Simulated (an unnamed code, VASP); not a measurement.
## Cross-check of InSe between VASP and the unnamed code

One calculation is typed for both programs; each brings its own data sets. How far apart do they land? The structure shown is the end of the unnamed-code relaxation below.

Program: the unnamed code. Level of theory: plane waves, with VASP 6.6.1 beside it; PBE with D3(BJ). Results are calculated unless marked as measured.

### 1. Set-up

Symmetry: R3m, No. 160, trigonal system. The conventional cell has a = 4.037 Å, b = 4.037 Å, c = 24.903 Å, α = 90.00°, β = 90.00°, γ = 120.00°. Nearest to In lie 3 Se at 2.66 Å and 1 In at 2.79 Å. In has 3 Se at 2.66 Å and 1 In at 2.79 Å nearest. Nearest to Se lie 3 In at 2.66 Å. Nearest to Se lie 3 In at 2.66 Å. Farther neighbours and most contacts between anions are not listed.

### 2. The unnamed code: relaxation, PBE with D3(BJ)

The unnamed code runs on its PAW soft_1 files.

This run makes the geometry at which the two programs are then compared.

input.yaml

```yaml
crystal:
  lattice:
    - [4.036812, 0.0, 0.0]
    - [-2.018406, 3.4959817423, 0.0]
    - [0.0, 0.0, 24.903415]
  atoms:
    - { symbol: In, position: [0.0, 0.0, 0.9999656] }
    - { symbol: In, position: [0.0, 0.0, 0.8878102] }
    - { symbol: In, position: [0.6666667, 0.3333333, 0.333299] }
    - { symbol: In, position: [0.6666667, 0.3333333, 0.2211436] }
    - { symbol: In, position: [0.3333333, 0.6666667, 0.6666323] }
    - { symbol: In, position: [0.3333333, 0.6666667, 0.5544769] }
    - { symbol: Se, position: [0.0, 0.0, 0.3848649] }
    - { symbol: Se, position: [0.0, 0.0, 0.1696593] }
    - { symbol: Se, position: [0.6666667, 0.3333333, 0.7181982] }
    - { symbol: Se, position: [0.6666667, 0.3333333, 0.5029926] }
    - { symbol: Se, position: [0.3333333, 0.6666667, 0.0515316] }
    - { symbol: Se, position: [0.3333333, 0.6666667, 0.8363259] }
kpoints:
  mp_grid: { grid: [8, 8, 2] }
scf:
  occupations: { method: fermi_dirac, width: 0.02 }
hamiltonian:
  xc: pbe
  pseudopotentials: { kind: paw, paw: { folder: soft_1 } }
  dispersion: d3bj
basis:
  ecutwfc: 600
output:
  forces: true
  stress: true
relax:
  f_tol: 0.005
  max_steps: 70
  cell: { stress_tol: 0.02, p_target: 0, fix: [c, alpha, beta, gamma] }
```

Launch:

```
$ dft run input.yaml --threads 4 --pin off --max-ram 10240MiB --backend cpu --events-out ev --progress --plain --runs-dir out
```

Numbers of over 12 decimals in the logs are rounded to 6 here.

Output:

```text
Warning: the atoms were moved onto the symmetric positions of the space group found under crystal.symmetry.tolerance 1.0e-5 (fractional; no operation is sought that the atoms, as they stand in a round, miss by more than twice it, and no atom is moved by as much as it), and the run uses the moved positions. Before a round's move an operation carried an atom to 1.72e-6 Å from where it should land, the largest such dist [...]
Warning: crystal.symmetry: narrowed to the stabiliser of the fixed cell quantities (relax.cell.fix) — unitary ops 18 → 6. The narrowing is safe, since a smaller group never makes results wrong: the run goes on under it, on as many k-points as the starting group would need, or more. Excluded: 12 operations that would move a fixed cell quantity at a test strain (relax.cell.fix fixes c, alpha, beta, gamma). The cell can leave their symmetry as it relaxes.
Engine: dft, aarch64-unknown-linux-gnu
Pseudopotentials: kind: paw
Pseudopotential: In, paw, valence charge 13, recommended cutoff 420 eV (normal), soft_1/In.paw
Pseudopotential: Se, paw, valence charge 16, recommended cutoff 420 eV (normal), soft_1/Se.paw
Functional definition: PBE
  parameter kappa = 0.804
  parameter beta = 0.066725
  exchange = pbe_x(kappa = kappa, mu = beta*pi^2/3)
  correlation = pbe_c(beta = beta)
Crystal: 12 atoms, lattice volume = 351.452 Å³
Basis set: ecut = 600 eV, 11607 PW (Γ), exchange–correlation on 72×72×400 points (8 copies of the dense FFT grid, shifted against one another)
Bands: 105, of which v1, the nominal top of the filled ones, is band 87 counted from 1 (86 counted from 0)
Symmetry: 6 space group operations
k-points: 42 of 128 (time reversal used)
Non-local potential: In, projectors of the file, l = 0: 2, l = 1: 2, l = 2: 2, l = 3: 1
Non-local potential: Se, projectors of the file, l = 0: 2, l = 1: 2, l = 2: 3, l = 3: 1
PAW form: soft (Blöchl's): semilocal exchange-correlation on the pseudo side does not see the compensation charge
PAW one-centre angular grid: In, 590 points (default); XC on 64 Gauss nodes
PAW one-centre angular grid: Se, 590 points (default); XC on 64 Gauss nodes
Initial density: superposition of atomic densities (chi_scale 0.1, normalization cell, long waves kept (reshape's long-wave potential 0.66 eV rms))
Initial wavefunctions: pseudopotential atomic-orbital guess
Functional: x = pbe(κ = 0.804, μ = 0.219515), c = pbe(β = 0.066725)
SCF iter   1: F=—  HF=-66419.421818 eV  |F-HF|=—  |Δ(HF+E_count)|=         —  Δρ=4.95e-2  dr2=4.36e1  ethr=3.10e-3  ⟨swp⟩=6.2  Hψ=17650  notcnv=0  defer=6
preconditioner: auto → LDOS  [insulator: Δε(μ)=0.090 eV  Ē_g=14.536 eV  σ=0.020 eV  W_gap=0.81  n_scr=96 (ndim 8)  ℏωp=21.1 eV  f_vac=0.024  D(μ)=0.14/eV (n_scr^D=2)  ε∞_Penn≈3.1  β→1.0]
SCF iter   2: F=—  HF=-66484.137609 eV  |F-HF|=—  |Δ(HF+E_count)|=    6.47e1  Δρ=1.15e-1  dr2=3.62e2  ethr=3.10e-3  ⟨swp⟩=7.3  Hψ=14529  notcnv=0  defer=486  recentre
SCF iter   3: F=—  HF=-66411.870816 eV  |F-HF|=—  |Δ(HF+E_count)|=    7.23e1  Δρ=1.36e-2  dr2=6.46e-1  ethr=3.10e-3  ⟨swp⟩=4.9  Hψ=12814  notcnv=0  defer=373
SCF iter   4: F=—  HF=-66411.743609 eV  |F-HF|=—  |Δ(HF+E_count)|=   1.27e-1  Δρ=4.02e-3  dr2=8.65e-2  ethr=3.71e-4  ⟨swp⟩=3.0  Hψ=8013  notcnv=0  defer=474
SCF iter   5: F=—  HF=-66411.730511 eV  |F-HF|=—  |Δ(HF+E_count)|=   1.31e-2  Δρ=1.34e-3  dr2=1.91e-2  ethr=4.97e-5  ⟨swp⟩=3.0  Hψ=9020  notcnv=0  defer=474
SCF iter   6: F=—  HF=-66411.726268 eV  |F-HF|=—  |Δ(HF+E_count)|=   4.24e-3  Δρ=3.91e-4  dr2=1.56e-3  ethr=1.10e-5  ⟨swp⟩=2.9  Hψ=7458  notcnv=0  defer=474
SCF iter   7: F=—  HF=-66411.726031 eV  |F-HF|=—  |Δ(HF+E_count)|=   2.36e-4  Δρ=1.14e-4  dr2=1.29e-4  ethr=8.97e-7  ⟨swp⟩=2.0  Hψ=4832  notcnv=0  defer=474
SCF iter   8: F=—  HF=-66411.726019 eV  |F-HF|=—  |Δ(HF+E_count)|=   1.21e-5  Δρ=6.69e-5  dr2=5.37e-5  ethr=7.41e-8  ⟨swp⟩=2.0  Hψ=4852  notcnv=0  defer=474
SCF iter   9: F=—  HF=-66411.725871 eV  |F-HF|=—  |Δ(HF+E_count)|=   1.48e-4  Δρ=1.77e-5  dr2=3.95e-6  ethr=3.09e-8  ⟨swp⟩=2.0  Hψ=4624  notcnv=0  defer=474
SCF iter  10: F=—  HF=-66411.725871 eV  |F-HF|=—  |Δ(HF+E_count)|=   4.82e-7  Δρ=3.95e-6  dr2=1.46e-7  ethr=2.27e-9  ⟨swp⟩=2.0  Hψ=4980  notcnv=0  defer=474
SCF iter  11: F=-66411.725871 eV  HF=-66411.725871 eV  |F-HF|=5.22e-9  |Δ(HF+E_count)|=   4.10e-9  Δρ=1.24e-6  dr2=2.94e-9  ethr=5.75e-11  ⟨swp⟩=4.0  Hψ=12238  notcnv=0
SCF 1 converged in 11 iterations: F = -66411.725871 eV  dr2 = 2.94e-9
  greatest PAW one-centre occupation: 1.000 electrons in one spin orbital (limit 2), on the Se atom at site 11 (counted from 0), in its partial waves of l = 2
relax step   1: F+E_penalty+E_count = -66411.72587052 eV  Δ(F+E_penalty+E_count) = +0.000e0 eV  max|allowed force component| = 1.365e-3 eV/Å  Δτ_max = 0.0000 Å  P = +0.004 GPa  Ω = 351.452 Å³  fix = [c, alpha, beta, gamma]  reactions: c +0.005 GPa; alpha +0.000, beta -0.000, gamma -0.000 GPa/rad  (11 SCF iters, dr2 threshold 1.00e-7 eV, accepted)
Initial density: handed on by an earlier stage of this run
Initial wavefunctions: pseudopotential atomic-orbital guess (no wavefunctions were taken with the density)
iter 1 solved again at ethr=2.96e-8 eV; its pass at ethr=3.10e-3 eV (dr2=5.15e-5 eV) is discarded
SCF iter   1: F=—  HF=-66411.726008 eV  |F-HF|=—  |Δ(HF+E_count)|=         —  Δρ=1.21e-6  dr2=2.93e-9  ethr=2.96e-8  ⟨swp⟩=3.2  Hψ=31119  notcnv=0
eigensolver tolerance schedule: the retry pair's looser diagonalisation over-reported the residual by 17581.34 of it (diagonalisation noise at 0.20 of the residual, at the tolerance the schedule requests for it); recorded, not acted on — ethr = c·dr2/N_el stays at c = 1.0e-1
preconditioner: auto → Resta (q_TF=auto, 2.427 Å⁻¹)  ε∞=3.3  [insulator: Δε(μ)=0.297 eV  Ē_g=13.911 eV  σ=0.020 eV  W_gap=1.00  n_scr=96 (ndim 8)  ℏωp=21.1 eV  f_vac=0.078  D(μ)=0.00/eV (n_scr^D=0)  ε∞_Penn≈3.3]
SCF iter   2: F=—  HF=-66411.725871 eV  |F-HF|=—  |Δ(HF+E_count)|=   1.38e-4  Δρ=7.31e-7  dr2=1.18e-9  ethr=1.68e-12  ⟨swp⟩=3.0  Hψ=10258  notcnv=0
SCF iter   3: F=—  HF=-66411.725871 eV  |F-HF|=—  |Δ(HF+E_count)|=   2.71e-9  Δρ=2.23e-7  dr2=2.38e-10  ethr=1.00e-12  ⟨swp⟩=2.0  Hψ=5437  notcnv=0
SCF iter   4: F=—  HF=-66411.725871 eV  |F-HF|=—  |Δ(HF+E_count)|=  4.51e-10  Δρ=7.47e-8  dr2=2.94e-11  ethr=1.00e-12  ⟨swp⟩=2.0  Hψ=5043  notcnv=0
SCF iter   5: F=-66411.725871 eV  HF=-66411.725871 eV  |F-HF|=1.46e-11  |Δ(HF+E_count)|=  7.28e-11  Δρ=3.65e-8  dr2=9.42e-12  ethr=1.00e-12  ⟨swp⟩=5.7  Hψ=17170  notcnv=0
SCF 2 converged in 5 iterations: F = -66411.725871 eV  dr2 = 9.42e-12
relax step   2: F+E_penalty+E_count = -66411.72587052 eV  Δ(F+E_penalty+E_count) = -1.295e-9 eV  max|allowed force component| = 1.364e-3 eV/Å  Δτ_max = 0.0000 Å  P = +0.004 GPa  Ω = 351.452 Å³  fix = [c, alpha, beta, gamma]  reactions: c +0.005 GPa; alpha +0.000, beta -0.000, gamma +0.000 GPa/rad  stress off target by 2.90e-3 GPa on what of the cell is left free  SCF on the basis re-selected at this cell (its energy is not comparable with the rows above)  (5 SCF iters)
basis re-selected at this cell: Δ(F+E_penalty+E_count) = -1.295e-9 eV, ΔP = -0.000 GPa vs the last step (what re-selecting the basis moved, of the pressure what is left beyond the Pulay correction that the steps carried, after the strain that the cell walked since its last selection, with what the two solves' SCF thresholds leave and, on support functions, any second-order correction that the steps lacked; it is no m [...]
SCF converged after 5 iterations
Free energy (F): -66411.725871 eV
Harris-Foulkes:  -66411.725871 eV  (|F-HF|=1.46e-11)
Internal energy: -66411.725867 eV  (E = F + TS)
E sigma→0 (E₀):  -66411.725869 eV
Entropy (-TS):   -0.000003 eV (-0.000 meV/atom)
Fermi energy:    7.323935 eV
--- Per-component energies (eV) ---
  E_band       = -2761.903018
  E_kinetic    = 1973.617259
  E_local      = -24610.630585  (includes V_loc(G=0)·N_el)
  E_nonlocal   = -163.138339
  E_hartree    = 11954.899321
  E_xc         = -1366.826022
  E_vxc        = -1076.479602  (∫ρ·V_xc dr)
  E_paw        = -38037.998889  (= ΣΔE_a)
  E_vpaw       = -2795.069685  (= ΣTr[D̂ρ^β])
  E_aug_tail   = -0.000402  (compensation charges beyond the density's cutoff)
  E_ewald      = -16158.049943
  E_disp       = -3.598268  (pairwise vdW)
  E_smearing   = -0.000003  (= −TS)
  E_closure    = -0.000000  (closes the sum)
  Σ components = -66411.725871   (vs F -66411.725871, Δ=0.00e0)
--- Forces (eV/Å), atoms counted from 1 ---
  atom   1  In     0.00000000    -0.00000000     0.00136413
  atom   2  In     0.00000000    -0.00000000    -0.00114019
  atom   3  In     0.00000000    -0.00000000     0.00136413
  atom   4  In     0.00000000    -0.00000000    -0.00114019
  atom   5  In     0.00000000    -0.00000000     0.00136413
  atom   6  In     0.00000000    -0.00000000    -0.00114019
  atom   7  Se     0.00000000    -0.00000000    -0.00085459
  atom   8  Se     0.00000000    -0.00000000     0.00063082
  atom   9  Se     0.00000000    -0.00000000    -0.00085459
  atom  10  Se     0.00000000    -0.00000000     0.00063082
  atom  11  Se     0.00000000    -0.00000000    -0.00085459
  atom  12  Se     0.00000000    -0.00000000     0.00063082
  max |Σ_I F_I| component: 5.16e-7 eV/Å
--- Stress (GPa, compression-positive) ---
        0.002902      -0.000000       0.000000
       -0.000000       0.002902      -0.000000
        0.000000      -0.000000       0.005221
  P = ⅓ Tr σ = 0.0037 GPa (0.037 kbar)
--- Relaxed structure (1 steps of the walk, 1 accepted, 1 SCFs on fresh bases) ---
  F+E_penalty+E_count = -66411.72587052 eV   max|allowed force component| = 1.364e-3 eV/Å   (the final SCF, on the basis selected at the relaxed cell)
  cell:  # Å, volume = 351.4525 Å³
    - [4.036812, 0.0, 0.0]
    - [-2.018406, 3.495982, 0.0]
    - [0.0, 0.0, 24.903415]
  atoms:
    - { symbol: In, position: [0.0, 0.0, 0.999966] }
    - { symbol: In, position: [0.0, 0.0, 0.887810] }
    - { symbol: In, position: [0.666667, 0.333333, 0.333299] }
    - { symbol: In, position: [0.666667, 0.333333, 0.221144] }
    - { symbol: In, position: [0.333333, 0.666667, 0.666632] }
    - { symbol: In, position: [0.333333, 0.666667, 0.5544769] }
    - { symbol: Se, position: [0.0, 0.0, 0.384865] }
    - { symbol: Se, position: [0.0, 0.0, 0.169659] }
    - { symbol: Se, position: [0.666667, 0.333333, 0.718198] }
    - { symbol: Se, position: [0.666667, 0.333333, 0.5029926] }
    - { symbol: Se, position: [0.333333, 0.666667, 0.051532] }
    - { symbol: Se, position: [0.333333, 0.666667, 0.836326] }
```

Together with a second run for the bands (not shown), it took 8.3 min on 4 threads of Arm Neoverse N1, shared host.

[end of part 1 of 2]

[Lines on the potential files, build, host, timing and source positions are cut from VASP's logs without a mark.]

[Logs are printed without paths, hosts, clocks, repeated set-up lines and the standing remarks that a program may print on its own settings, such as how far it seeks lower states.]

[Hosts, paths, dates, database ids (printed as entryN), source tags and the programs' standing remarks are cut or masked in the printed files.]

[VASP runs that did not converge can be left out without a line of their own.]
